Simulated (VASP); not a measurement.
# Rb2NaYF6 (Fm-3m) in VASP: single point with r2SCAN

Aim: the single point of Rb2NaYF6 with r2SCAN.

All numbers are computed with VASP 6.6.1; they aren't measurements. Logs are shortened: lines on timing, memory, paths and dates and some standing lists are left out, and cuts for length are marked.

## (1) The cell of the first run

The structure is cubic, space group Fm-3m (No. 225). The conventional cell has a = 9.000 Å, b = 9.000 Å, c = 9.000 Å, α = 90.00°, β = 90.00°, γ = 90.00°. Rb (site symmetry -43m) has 12 F at 3.18 Å and 4 Na at 3.90 Å and 4 Y at 3.90 Å within 4.2 Å. Na (site symmetry m-3m) has 6 F at 2.32 Å within 3.1 Å. Y (site symmetry m-3m) has 6 F at 2.18 Å within 2.9 Å. F (site symmetry 4mm) has 1 Y at 2.18 Å and 1 Na at 2.32 Å within 2.9 Å.

## (2) Single point, r2SCAN

File POSCAR:

```
Rb2NaYF6
1.0
    0.0000000000      4.4999959400      4.4999959400
    4.4999959400      0.0000000000      4.4999959400
    4.4999959400      4.4999959400      0.0000000000
Rb Na Y F
2 1 1 6
Direct
    0.2500000000      0.2500000000      0.2500000000
    0.7500000000      0.7500000000      0.7500000000
    0.5000000000      0.5000000000      0.5000000000
    0.0000000000      0.0000000000      0.0000000000
    0.7582944590      0.2417055410      0.2417055410
    0.2417055410      0.7582944590      0.2417055410
    0.2417055410      0.7582944590      0.7582944590
    0.7582944590      0.2417055410      0.7582944590
    0.2417055410      0.2417055410      0.7582944590
    0.7582944590      0.7582944590      0.2417055410
```

File INCAR.step1:

```
ALGO = Normal
EDIFF = 1E-4
ENCUT = 520
GGA = PE
ISMEAR = -1
LASPH = T
LCHARG = F
LREAL = F
LWAVE = T
NBANDS = 50
NELM = 100
PREC = Accurate
SIGMA = 0.02
```

File INCAR.step2:

```
ALGO = Normal
EDIFF = 1E-7
ENCUT = 520
ISIF = 2
ISMEAR = -1
ISTART = 1
LASPH = T
LCHARG = T
LELF = T
LMIXTAU = T
LREAL = F
LVHAR = T
LWAVE = F
METAGGA = R2SCAN
NBANDS = 50
NELM = 100
PREC = Accurate
SIGMA = 0.02
```

File KPOINTS:

```
k-points
0
Gamma
  6 6 6
```

Potentials or basis: VASP PAW PBE potentials, release 64 (Rb_sv, Na_pv, Y_sv, F).

On the command line:

```bash
$ cat potpaw_PBE.64/Rb_sv/POTCAR potpaw_PBE.64/Na_pv/POTCAR potpaw_PBE.64/Y_sv/POTCAR potpaw_PBE.64/F/POTCAR > POTCAR
$ cp INCAR.step1 INCAR
$ mpirun -np 1 vasp_std > vasp.out
$ cp INCAR.step2 INCAR
$ mpirun -np 1 vasp_std > vasp.out
```

OUTCAR:

```text
EDIFF = 1E-7
   ENCUT = 520
   ISIF = 2
   ISMEAR = -1
   ISTART = 1
   LASPH = T
   LREAL = F
   METAGGA = R2SCAN
   NELM = 100
   PREC = Accurate

 ion  position               nearest neighbor table
   1  0.250  0.250  0.250-   5 3.18   8 3.18  10 3.18   6 3.18   7 3.18  10 3.18   7 3.18   8 3.18
                             9 3.18   5 3.18   6 3.18   9 3.18   3 3.90   4 3.90   4 3.90   4 3.90
   2  0.750  0.750  0.750-   7 3.18   8 3.18  10 3.18   5 3.18   6 3.18  10 3.18   5 3.18   8 3.18
                             9 3.18   6 3.18   7 3.18   9 3.18   4 3.90   3 3.90   3 3.90   4 3.90
   3  0.500  0.500  0.500-   5 2.32   6 2.32   7 2.32   8 2.32   9 2.32  10 2.32   1 3.90   1 3.90
                             1 3.90   2 3.90   1 3.90   2 3.90   2 3.90   2 3.90
   4  0.000  0.000  0.000-   5 2.18   6 2.18   7 2.18   8 2.18   9 2.18  10 2.18   2 3.90   2 3.90
                             1 3.90   2 3.90   2 3.90   1 3.90   1 3.90   1 3.90
   5  0.758  0.242  0.242-   4 2.18   3 2.32   1 3.18   2 3.18   2 3.18   1 3.18
   6  0.242  0.758  0.242-   4 2.18   3 2.32   1 3.18   2 3.18   2 3.18   1 3.18
   7  0.242  0.758  0.758-   4 2.18   3 2.32   2 3.18   2 3.18   1 3.18   1 3.18
   8  0.758  0.242  0.758-   4 2.18   3 2.32   2 3.18   2 3.18   1 3.18   1 3.18
   9  0.242  0.242  0.758-   4 2.18   3 2.32   1 3.18   2 3.18   2 3.18   1 3.18
  10  0.758  0.758  0.242-   4 2.18   3 2.32   2 3.18   2 3.18   1 3.18   1 3.18

  LATTYP: Found a face centered cubic cell.
 ALAT       =     8.9999918800

  Lattice vectors:

 A1 = (   0.0000000000,   4.4999959400,   4.4999959400)
 A2 = (   4.4999959400,   0.0000000000,   4.4999959400)
 A3 = (   4.4999959400,   4.4999959400,   0.0000000000)

Analysis of symmetry for initial positions (statically):
=====================================================================
 Subroutine PRICEL returns:
 Original cell was already a primitive cell.

 Routine SETGRP: Setting up the symmetry group for a
 face centered cubic supercell.

 Subroutine GETGRP returns: Found 48 space group operations
 (whereof 48 operations were pure point group operations)
 out of a pool of 48 trial point group operations.

The static configuration has the point symmetry O_h .

Analysis of symmetry for dynamics (positions and initial velocities):
=====================================================================
 Subroutine PRICEL returns:
 Original cell was already a primitive cell.

 Routine SETGRP: Setting up the symmetry group for a
 face centered cubic supercell.

 Subroutine GETGRP returns: Found 48 space group operations
 (whereof 48 operations were pure point group operations)
 out of a pool of 48 trial point group operations.

The dynamic configuration has the point symmetry O_h .

 Subroutine INISYM returns: Found 48 space group operations
 (whereof 48 operations are pure point group operations),
 and found     1 'primitive' translations

----------------------------------------------------------------------------------------

                                     Primitive cell

  volume of cell :     182.2495

  direct lattice vectors                    reciprocal lattice vectors
     0.000000000  4.499995940  4.499995940    -0.111111211  0.111111211  0.111111211
     4.499995940  0.000000000  4.499995940     0.111111211 -0.111111211  0.111111211
     4.499995940  4.499995940  0.000000000     0.111111211  0.111111211 -0.111111211

  length of vectors
     6.363955289  6.363955289  6.363955289     0.192450263  0.192450263  0.192450263

  position of ions in fractional coordinates (direct lattice)
     0.250000000  0.250000000  0.250000000
     0.750000000  0.750000000  0.750000000
     0.500000000  0.500000000  0.500000000
     0.000000000  0.000000000  0.000000000
     0.758294459  0.241705541  0.241705541
     0.241705541  0.758294459  0.241705541
     0.241705541  0.758294459  0.758294459
     0.758294459  0.241705541  0.758294459
     0.241705541  0.241705541  0.758294459
     0.758294459  0.758294459  0.241705541

  ion indices of the primitive-cell ions
   primitive index   ion index
                 1           1
                 2           2
                 3           3
                 4           4
                 5           5
                 6           6
                 7           7
                 8           8
                 9           9
                10          10

----------------------------------------------------------------------------------------

 KPOINTS: k-points

Automatic generation of k-mesh.
 Grid dimensions read from file:
 generate k-points for:    6    6    6

 Generating k-lattice:

  Cartesian coordinates                     Fractional coordinates (reciprocal lattice)
    -0.018518535  0.018518535  0.018518535     0.166666667  0.000000000  0.000000000
     0.018518535 -0.018518535  0.018518535     0.000000000  0.166666667  0.000000000
     0.018518535  0.018518535 -0.018518535     0.000000000  0.000000000  0.166666667

  Length of vectors
     0.032075044  0.032075044  0.032075044

  Shift w.r.t. Gamma in fractional coordinates (k-lattice)
     0.000000000  0.000000000  0.000000000

 Subroutine IBZKPT returns following result:
 ===========================================

 Found     16 irreducible k-points:

 Following reciprocal coordinates:
            Coordinates               Weight
  0.000000  0.000000  0.000000      1.000000
  0.166667  0.000000  0.000000      8.000000
  0.333333  0.000000  0.000000      8.000000
  0.500000  0.000000  0.000000      4.000000
  0.166667  0.166667  0.000000      6.000000
  0.333333  0.166667  0.000000     24.000000
[... 8 lines left out ...]
 -0.333333  0.333333  0.166667     24.000000
 -0.333333  0.500000  0.166667     12.000000
   k-points           NKPTS =     16   k-points in BZ     NKDIM =     16   number of bands    NBANDS=     50
   number of dos      NEDOS =    301   number of ions     NIONS =     10
   total plane-waves  NPLWV = 110592
   dimension x,y,z NGX =    48 NGY =   48 NGZ =   48
   dimension x,y,z NGXF=    96 NGYF=   96 NGZF=   96
   ions per type =               2   1   1   6
   NGX,Y,Z   is equivalent  to a cutoff of  12.54, 12.54, 12.54 a.u.
   NGXF,Y,Z  is equivalent  to a cutoff of  25.08, 25.08, 25.08 a.u.
 SYSTEM =  unknown system
   PREC   = accura    normal or accurate (medium, high low for compatibility)
   ISTART =      1    job   : 0-new  1-cont  2-samecut
   ICHARG =      0    charge: 1-file 2-atom 10-const
   ISPIN  =      1    spin polarized calculation?
   LNONCOLLINEAR =      F non collinear calculations
   LSORBIT =      F    spin-orbit coupling
   LASPH  =      T    aspherical Exc in radial PAW
   ENCUT  =  520.0 eV  38.22 Ry    6.18 a.u.  11.83 11.83 11.83*2*pi/ulx,y,z
   NELM   =    100;   NELMIN=  2; NELMDL=  0     # of ELM steps
   EDIFF  = 0.1E-06   stopping-criterion for ELM
   LREAL  =      F    real-space projection
   EDIFFG = 0.1E-05   stopping-criterion for IOM
   NSW    =      0    number of steps for IOM
   IBRION =     -1    ionic relax: 0-MD 1-quasi-New 2-CG
   NFREE  =      0    steps in history (QN), initial steepest desc. (CG)
   ISIF   =      2    stress and relaxation
   ISYM   =      2    0-nonsym 1-usesym 2-fastsym
   POTIM  = 0.5000    time-step for ionic-motion
   TEBEG  =    0.0;   TEEND  =   0.0 temperature during run
   PSTRESS=    0.0 pullay stress
   NELECT =      78.0000    total number of electrons
   NUPDOWN=      -1.0000    fix difference up-down
   EMIN   =  10.00;   EMAX   =-10.00  energy-range for DOS
   EFERMI =   0.00;   METHOD = LEGACY
   ISMEAR =    -1;   SIGMA  =   0.02  broadening in eV -4-tet -1-fermi 0-gaus
   EFERMI_NEDOS =   21; number of points for ismear=-14 and -15
   IALGO  =     38    algorithm
   IMIX   =      4    mixing-type and parameters
     AMIX     =   0.40;   BMIX     =  1.00
     AMIX_MAG =   1.60;   BMIX_MAG =  1.00
  volume/ion in A,a.u.               =      18.22       122.99
  Fermi-wavevector in a.u.,A,eV,Ry     =   1.233723  2.331398 20.709045  1.522072
  Thomas-Fermi vector in A             =   2.368442
   LORBIT       =      0    0 simple, 1 ext, 2 COOP (PROOUT), +10 PAW based schemes
   METAGGA = R2SCAN    functional components
   LHFCALC =     F    Hartree Fock is set to
   AEXX    =    0.0000 exact exchange contribution
   IVDW    =     0    specifies the selected vdW correction
   LEPSILON=     F    determine dielectric tensor
   LRPA    =     F    only Hartree local field effects (RPA)
 non-spin polarized calculation
  energy-cutoff  :      520.00
  volume of cell :      182.25
 maximum number of plane-waves:      4957
   NGX = 23   NGY = 23   NGZ = 23

 number of electron      78.0000028 magnetization

 Free energy of the ion-electron system (eV)
  ---------------------------------------------------
  ext. energy  EPLUGINS =         0.00000000
  ---------------------------------------------------
  free energy    TOTEN  =      -106.12830612 eV

  energy without entropy =     -106.12830612  energy(sigma->0) =     -106.12830612

 E-fermi :  -2.7509     XC(G=0):  -9.0289

 val. band max:       -3.3353197417   @ k =   0.0000   0.0000   0.0000
 cond. band min:       3.9771877941   @ k =   0.0000   0.0000   0.0000
 fundamental gap:      7.3125075358
 Fermi energy:        -2.7509401852

 k-point     1 :       0.0000    0.0000    0.0000
  band No.  band energies     occupation
      1     -42.3648      2.00000
      2     -26.8262      2.00000
      3     -26.7932      2.00000
      4     -24.3591      2.00000
      5     -24.3591      2.00000
      6     -24.3591      2.00000
[... 42 lines left out ...]
     49       9.7118      0.00000
     50       9.7202      0.00000

 k-point     2 :       0.1667    0.0000    0.0000
  band No.  band energies     occupation
      1     -42.3648      2.00000
      2     -26.8236      2.00000
      3     -26.7947      2.00000
      4     -24.3596      2.00000
      5     -24.3490      2.00000
      6     -24.3490      2.00000
[... 42 lines left out ...]
     49       9.1251      0.00000
     50       9.5282      0.00000

 k-point     3 :       0.3333    0.0000    0.0000
  band No.  band energies     occupation
      1     -42.3648      2.00000
      2     -26.8165      2.00000
      3     -26.7994      2.00000
      4     -24.3610      2.00000
      5     -24.3276      2.00000
      6     -24.3276      2.00000
[... 42 lines left out ...]
     49       9.0034      0.00000
     50       9.0204      0.00000

 k-point     4 :       0.5000    0.0000    0.0000
  band No.  band energies     occupation
      1     -42.3648      2.00000
      2     -26.8080      2.00000
      3     -26.8067      2.00000
      4     -24.3616      2.00000
      5     -24.3160      2.00000
      6     -24.3160      2.00000
[... 575 lines left out ...]
 k-point    15 :      -0.3333    0.3333    0.1667
  band No.  band energies     occupation
      1     -42.3648      2.00000
      2     -26.8069      2.00000
      3     -26.8066      2.00000
      4     -24.3596      2.00000
      5     -24.3485      2.00000
      6     -24.3303      2.00000
[... 42 lines left out ...]
     49       8.4685      0.00000
     50       8.6461      0.00000

 k-point    16 :      -0.3333    0.5000    0.1667
  band No.  band energies     occupation
      1     -42.3648      2.00000
      2     -26.8098      2.00000
      3     -26.8033      2.00000
      4     -24.3605      2.00000
      5     -24.3559      2.00000
      6     -24.3429      2.00000
[... 42 lines left out ...]
     49       8.5738      0.00000
     50       8.9076      0.00000

------------------------ aborting loop because EDIFF is reached ----------------------------------------

  FORCE on cell =-STRESS in cart. coord.  units (eV):
  Direction    XX          YY          ZZ          XY          YZ          ZX
  --------------------------------------------------------------------------------------
  -------------------------------------------------------------------------------------
  Total       -2.4784038     -2.4784038     -2.4784038      0.0000000      0.0000000      0.0000000
  in kB      -21.7879461    -21.7879461    -21.7879461      0.0000000      0.0000000      0.0000000
  external PRESSURE =     -21.7879461 kB  Pullay stress =       0.0000000 kB

 VOLUME and BASIS-vectors are now :
 -----------------------------------------------------------------------------
  energy-cutoff  :      520.00
  volume of cell :      182.25
      direct lattice vectors                 reciprocal lattice vectors
     0.000000000  4.499995940  4.499995940    -0.111111211  0.111111211  0.111111211
     4.499995940  0.000000000  4.499995940     0.111111211 -0.111111211  0.111111211
     4.499995940  4.499995940  0.000000000     0.111111211  0.111111211 -0.111111211

 POSITION                                       TOTAL-FORCE (eV/Angst)
 -----------------------------------------------------------------------------------
      2.25000      2.25000      2.25000         0.000000     -0.000000      0.000000
      6.74999      6.74999      6.74999         0.000000     -0.000000      0.000000
      4.50000      4.50000      4.50000         0.000000     -0.000000      0.000000
      0.00000      0.00000      0.00000         0.000000     -0.000000      0.000000
      2.17535      4.50000      4.50000         0.027346     -0.000000      0.000000
      4.50000      2.17535      4.50000         0.000000      0.027346      0.000000
      6.82464      4.50000      4.50000        -0.027346     -0.000000      0.000000
      4.50000      6.82464      4.50000         0.000000     -0.027346      0.000000
      4.50000      4.50000      2.17535         0.000000     -0.000000      0.027346
      4.50000      4.50000      6.82464         0.000000     -0.000000     -0.027346
 -----------------------------------------------------------------------------------
    total drift:                               -0.000000     -0.000000     -0.000000

  FREE ENERGIE OF THE ION-ELECTRON SYSTEM (eV)
  ---------------------------------------------------
  free  energy   TOTEN  =      -106.1283061232 eV

  energy  without entropy=     -106.1283061232  energy(sigma->0) =     -106.12830612
```

Run time: 14 min. Hardware: 1 thread of Intel Xeon Platinum 8488C (Sapphire Rapids), shared host; peak memory 0.46 GiB.

What came out:

| Quantity | Value |
| --- | --- |
| Free energy | -106.1283 eV |
| Pressure | -2.2 GPa |
| Largest force | 0.027 eV/Å |
| Band gap on the k mesh | 7.31 eV |

Forces on the atoms (eV/Å):
```
Rb   0.000  0.000  0.000
Rb   0.000  0.000  0.000
Na   0.000  0.000  0.000
Y    0.000  0.000  0.000
F    0.027  0.000  0.000
F    0.000  0.027  0.000
F   -0.027  0.000  0.000
F    0.000 -0.027  0.000
F    0.000  0.000  0.027
F    0.000  0.000 -0.027
```

Levels at points of the mesh, in eV from the valence-band top:
| k point | band 37 | band 38 | band 39 | band 40 | band 41 | band 42 |
| --- | --- | --- | --- | --- | --- | --- |
| (0.00, 0.00, 0.00) | 0.00 | 0.00 | 0.00 | 7.31 | 9.12 | 9.12 |
| (0.50, 0.00, 0.00) | -0.19 | -0.19 | -0.13 | 9.19 | 9.19 | 9.20 |
| (0.50, 0.50, 0.00) | -0.24 | -0.24 | -0.01 | 9.21 | 9.28 | 9.28 |

Caveat: the PAW data sets were made with another functional, which shifts forces and pressure a little.
